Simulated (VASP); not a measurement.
# TiAu (P-6m2) in VASP: a series of runs, part 2 of 2

VASP 6.6.1.

## (3) Relaxation of cell and atoms, PBEsol+D4, target pressure 20 GPa, at which the enthalpy is minimised

Contents of INCAR:

```
ALGO     = Normal         # electronic algorithm
EDIFF    = 1E-7           # SCF threshold, eV
EDIFFG   = -0.01          # ionic threshold
ENCUT    = 600            # plane-wave cutoff, eV
GGA      = PS             # functional
IBRION   = 2              # ionic algorithm
ISIF     = 3              # what is computed and relaxed
ISMEAR   = -1             # smearing method
IVDW     = 13             # dispersion correction
LASPH    = True           # aspherical terms in the spheres
LCHARG   = False          # write CHGCAR
LREAL    = False          # projectors in reciprocal space
LWAVE    = False          # write WAVECAR
NELM     = 100            # most SCF steps
NSW      = 50             # ionic steps
PREC     = Accurate       # precision mode
PSTRESS  = 200.0        
SIGMA    = 0.1            # smearing width, eV
```

Contents of KPOINTS:

```
k-points
0
Gamma
  9 9 5
```

Contents of POSCAR:

```
TiAu
1.0
    2.9864800000      0.0000000000      0.0000000000
   -1.4932400000      2.5863600000      0.0000000000
    0.0000000000      0.0000000000      4.5540200000
Ti Au
1 1
Direct
    0.0000000000      0.0000000000      0.0000000000
    0.3333333333      0.6666666667      0.5000000000
```

Potentials or basis: VASP PAW PBE potentials, release 64 (Ti_sv, Au).

On the command line:

```console
$ cat potpaw_PBE.64/Ti_sv/POTCAR potpaw_PBE.64/Au/POTCAR > POTCAR
$ mpirun -np 1 vasp_std > vasp.out
```

OUTCAR:

```text
EDIFF = 1E-7
   EDIFFG = -0.01
   ENCUT = 600
   GGA = PS
   IBRION = 2
   ISIF = 3
   ISMEAR = -1
   IVDW = 13
   LASPH = True
   LREAL = False
   NELM = 100
   NSW = 50
   PREC = Accurate
   PSTRESS = 200.0

 ion  position               nearest neighbor table
   1  0.000  0.000  0.000-   2 2.86   2 2.86   2 2.86   2 2.86   2 2.86   2 2.86
   2  0.333  0.667  0.500-   1 2.86   1 2.86   1 2.86   1 2.86   1 2.86   1 2.86

  LATTYP: Found a hexagonal cell.
 ALAT       =     2.9864800000
 C/A-ratio  =     1.5248787871

  Lattice vectors:

 A1 = (   2.9864800000,   0.0000000000,   0.0000000000)
 A2 = (  -1.4932400000,   2.5863600000,   0.0000000000)
 A3 = (   0.0000000000,   0.0000000000,   4.5540200000)

Analysis of symmetry for initial positions (statically):
=====================================================================
 Subroutine PRICEL returns:
 Original cell was already a primitive cell.

 Routine SETGRP: Setting up the symmetry group for a
 hexagonal supercell.

 Subroutine GETGRP returns: Found 12 space group operations
 (whereof 12 operations were pure point group operations)
 out of a pool of 24 trial point group operations.

The static configuration has the point symmetry D_3h.

Analysis of symmetry for dynamics (positions and initial velocities):
=====================================================================
 Subroutine PRICEL returns:
 Original cell was already a primitive cell.

 Routine SETGRP: Setting up the symmetry group for a
 hexagonal supercell.

 Subroutine GETGRP returns: Found 12 space group operations
 (whereof 12 operations were pure point group operations)
 out of a pool of 24 trial point group operations.

The dynamic configuration has the point symmetry D_3h.

 Subroutine INISYM returns: Found 12 space group operations
 (whereof 12 operations are pure point group operations),
 and found     1 'primitive' translations

----------------------------------------------------------------------------------------

                                     Primitive cell

  volume of cell :      35.1758
[... 111 lines left out ...]
  Fermi-wavevector in a.u.,A,eV,Ry     =   1.420920  2.685149 27.470345  2.019013
  Thomas-Fermi vector in A             =   2.541784
   LORBIT       =      0    0 simple, 1 ext, 2 COOP (PROOUT), +10 PAW based schemes
   GGA     = PS    functional components
   LHFCALC =     F    Hartree Fock is set to
   AEXX    =    0.0000 exact exchange contribution
   IVDW    =    13    specifies the selected vdW correction
   LEPSILON=     F    determine dielectric tensor
   LRPA    =     F    only Hartree local field effects (RPA)
 conjugate gradient relaxation of ions
 non-spin polarized calculation
  energy-cutoff  :      600.00
  volume of cell :       35.18
 maximum number of plane-waves:      1200
 NGX is ok and might be reduce to    24
   NGX = 11   NGY = 11   NGZ = 19

--------------------------------------- Ionic step        1  -------------------------------------------

 number of electron      23.0000011 magnetization

 Free energy of the ion-electron system (eV)
  ---------------------------------------------------
  ext. energy  EPLUGINS =         0.00000000
  ---------------------------------------------------
  free energy    TOTEN  =       -12.61555215 eV

  energy without entropy =      -12.51507817  energy(sigma->0) =      -12.56531516

 E-fermi :   8.6978     XC(G=0): -12.1361

 val. band max:        8.6712887744   @ k =   0.3333   0.2222   0.2000
 cond. band min:       8.7035477311   @ k =   0.2222   0.1111   0.4000
 fundamental gap:      0.0322589567
 Fermi energy:         8.6978228564

 k-point     1 :       0.0000    0.0000    0.0000
  band No.  band energies     occupation
      1     -48.1258      2.00000
      2     -24.5719      2.00000
      3     -24.2016      2.00000
      4     -24.2015      2.00000
      5       0.0752      2.00000
      6       2.6324      2.00000
      7       4.0203      2.00000
      8       4.0203      2.00000
      9       4.9663      2.00000
     10       4.9663      2.00000
     11       7.7639      1.99982
     12       8.7898      0.57013
     13       9.5089      0.00060
     14       9.5089      0.00060
[... 536 lines left out ...]
  energy  without entropy=      -12.9501876096  energy(sigma->0) =      -12.99730670

  enthalpy is  TOTEN    =        -9.2772564652 eV   P V=        3.7671693224

[... ionic steps 4 to 7 ...]

--------------------------------------- Ionic step        8  -------------------------------------------

 number of electron      23.0000005 magnetization

------------------------ aborting loop because EDIFF is reached ----------------------------------------
[... 79 lines left out ...]
--------------------------------------- Ionic step       10  -------------------------------------------

 number of electron      23.0000005 magnetization

 Free energy of the ion-electron system (eV)
  ---------------------------------------------------
  ext. energy  EPLUGINS =         0.00000000
  ---------------------------------------------------
  free energy    TOTEN  =       -12.42809426 eV

  energy without entropy =      -12.35416586  energy(sigma->0) =      -12.39113006

 E-fermi :  11.2779     XC(G=0): -13.1489

 val. band max:       11.2716530213   @ k =   0.3333   0.3333   0.2000
 cond. band min:      11.3404075917   @ k =   0.3333   0.3333   0.0000
 fundamental gap:      0.0687545703
 Fermi energy:        11.2778549295

 k-point     1 :       0.0000    0.0000    0.0000
  band No.  band energies     occupation
      1     -45.0328      2.00000
      2     -21.4994      2.00000
      3     -20.8886      2.00000
      4     -20.8886      2.00000
      5       1.0140      2.00000
      6       4.0525      2.00000
      7       5.6091      2.00000
      8       5.6092      2.00000
      9       7.3200      2.00000
     10       7.3200      2.00000
     11       9.8639      2.00000
     12      10.6820      1.99484
     13      12.3755      0.00003
     14      12.3756      0.00003
[... 452 lines left out ...]
  energy  without entropy=      -12.9181778621  energy(sigma->0) =      -12.95514206

  enthalpy is  TOTEN    =        -9.3357746461 eV   P V=        3.6563316120

 reached required accuracy - stopping structural energy minimisation
```

CONTCAR:

```text
TiAu
   1.00000000000000
     2.7442932225369070   -0.0000000000000000    0.0000000000000000
    -1.3721466112684535    2.3766187828498757   -0.0000000000000000
     0.0000000000000000   -0.0000000000000000    4.4909283463713159
  Ti              Au
     1     1
Direct
     0.0000000000000000    0.0000000000000000    0.0000000000000000
     0.3333333332999970    0.6666666667000030    0.5000000000000000

  0.00000000E+00  0.00000000E+00  0.00000000E+00
  0.00000000E+00  0.00000000E+00  0.00000000E+00
```

Run time: 63 s. Hardware: 1 thread of Intel Xeon 6975P-C (Granite Rapids), shared host; peak memory 0.18 GiB.

What came out:

```
Free energy                                            : -12.9921 eV
Relaxed volume                                         : 14.65 Å³/atom
Relaxed cell                                           : a = 2.744 Å, b = 2.744 Å, c = 4.491 Å, α = 90.00°, β = 90.00°, γ = 120.00°
Space group after relaxing (to 0.05 Å)                 : P-6m2 (No. 187)
Energy change on relaxing (the enthalpy is what falls) : +49.5 meV/atom
Ionic steps                                            : 10
Pressure after relaxing                                : 20.0 GPa
Dispersion energy per atom                             : -0.282 eV
```

Stress tensor (GPa, compression positive):
```
19.93  0.00  0.00
 0.00 19.93  0.00
 0.00  0.00 20.06
```

The path:
```csv
step,energy change (eV),largest force (eV/Å),pressure (GPa),volume (Å³)
1,0.0000,0.0000,-9.19,35.18
2,4.3252,0.0000,181.91,21.25
3,0.0466,0.0000,15.72,30.18
4,0.0845,0.0000,18.43,29.82
5,0.1075,0.0000,19.98,29.63
6,0.0999,0.0000,20.18,29.40
7,0.1175,0.0000,21.21,29.15
8,0.1162,0.0000,21.17,29.16
9,0.0612,0.0000,17.27,29.62
10,0.0989,0.0000,19.97,29.29
```

Final structure:
```xyz
2
Lattice="2.7443 0.0000 0.0000 -1.3721 2.3766 0.0000 0.0000 0.0000 4.4909" Properties=species:S:1:pos:R:3 pbc="T T T"
Ti    0.0000    0.0000    0.0000
Au    0.0000    1.5844    2.2455
```

Levels at points of the mesh, in eV from the Fermi level:
```csv
k point,band 9,band 10,band 11,band 12,band 13,band 14,band 15
"(0.00, 0.00, 0.00)",-3.96,-3.96,-1.41,-0.60,1.10,1.10,3.04
```

Caveat: the cell is relaxed towards a set pressure, so the enthalpy falls and the energy may rise; the volume moved by over 15 % at a fixed basis, so the end points are rough; the PAW data sets were made with another functional, which shifts forces and pressure a little; spin-orbit coupling is left out, which moves the levels of the heavy elements; pairwise dispersion overbinds metals, which lowers pressure and volume.

## (4) Relaxation of cell and atoms, PBEsol+D4, target pressure 30 GPa, at which the enthalpy is minimised

Contents of INCAR:

```
SYSTEM = TiAu
PREC = Accurate
ENCUT = 600
EDIFF = 1E-6
ISMEAR = -1
SIGMA = 0.1
LREAL = .False.
LASPH = .True.
NELM = 80
ALGO = Normal
ISIF = 3
LWAVE = .False.
LCHARG = .False.
GGA = PS
IVDW = 13
IBRION = 2
NSW = 50
EDIFFG = -0.01
PSTRESS = 300.0
```

Contents of KPOINTS:

```
Automatic mesh
0
Gamma
  9 9 5
  0 0 0
```

POSCAR is that of step 3.

On the command line:

```console
$ cat potpaw_PBE.64/Ti_sv/POTCAR potpaw_PBE.64/Au/POTCAR > POTCAR
$ mpirun -np 1 vasp_std > vasp.out
```

Run time: 62 s. Hardware: 1 thread of Intel Xeon 6975P-C (Granite Rapids), shared host; peak memory 0.19 GiB.

The run converged. Its results:

```
Free energy                                            : -12.8246 eV
Relaxed volume                                         : 14.10 Å³/atom
Relaxed cell                                           : a = 2.705 Å, b = 2.705 Å, c = 4.451 Å, α = 90.00°, β = 90.00°, γ = 120.00°
Space group after relaxing (to 0.05 Å)                 : P-6m2 (No. 187)
Energy change on relaxing (the enthalpy is what falls) : +133.2 meV/atom
Ionic steps                                            : 9
Pressure after relaxing                                : 30.0 GPa
Dispersion energy per atom                             : -0.292 eV
```

The path:
```csv
step,energy change (eV),largest force (eV/Å),pressure (GPa),volume (Å³)
1,0.0000,0.0000,-9.20,35.18
2,10.8626,0.0000,406.71,17.50
3,0.1183,0.0000,20.68,29.54
4,0.1995,0.0000,25.57,28.98
5,0.2813,0.0000,30.06,28.51
6,0.2759,0.0000,30.59,28.22
7,0.2998,0.0000,31.78,28.04
8,0.1921,0.0000,25.68,28.64
9,0.2664,0.0000,29.97,28.21
```

Final structure:
```xyz
2
Lattice="2.7053 0.0000 0.0000 -1.3527 2.3428 0.0000 0.0000 0.0000 4.4507" Properties=species:S:1:pos:R:3 pbc="T T T"
Ti    0.0000    0.0000    0.0000
Au    0.0000    1.5619    2.2253
```

Levels at points of the mesh, in eV from the Fermi level:
```tsv
k point	band 9	band 10	band 11	band 12	band 13	band 14	band 15
(0.00, 0.00, 0.00)	-4.04	-4.04	-1.48	-0.65	1.14	1.14	3.19
```

Caveat: the cell is relaxed towards a set pressure, so the enthalpy falls and the energy may rise; the volume moved by over 15 % at a fixed basis, so the end points are rough; the PAW data sets were made with another functional, which shifts forces and pressure a little; spin-orbit coupling is left out, which moves the levels of the heavy elements; pairwise dispersion overbinds metals, which lowers pressure and volume.

## (5) Overview

| cell | gap on the mesh (eV) | pressure (GPa) |
| --- | --- | --- |
| relaxed to 10 GPa | none | 10.0 |
| relaxed to 20 GPa | none | 20.0 |
| relaxed to 30 GPa | none | 30.0 |

Alike in all rows: task relaxation of cell and atoms; level PBEsol+D4; potentials or basis VASP PAW PBE potentials, release 64 (Ti_sv, Au); no spin polarisation; k mesh 9 × 9 × 5; cutoff (eV) 600; smearing fermi-dirac 0.1 eV.

Caveats: the cell is relaxed towards a set pressure, so the enthalpy falls and the energy may rise; the PAW data sets were made with another functional, which shifts forces and pressure a little; spin-orbit coupling is left out, which moves the levels of the heavy elements; pairwise dispersion overbinds metals, which lowers pressure and volume; the volume moved by over 15 % at a fixed basis, so the end points are rough (some runs).

Total energies depend on the potentials used, so only differences within one code and one set of settings carry meaning.
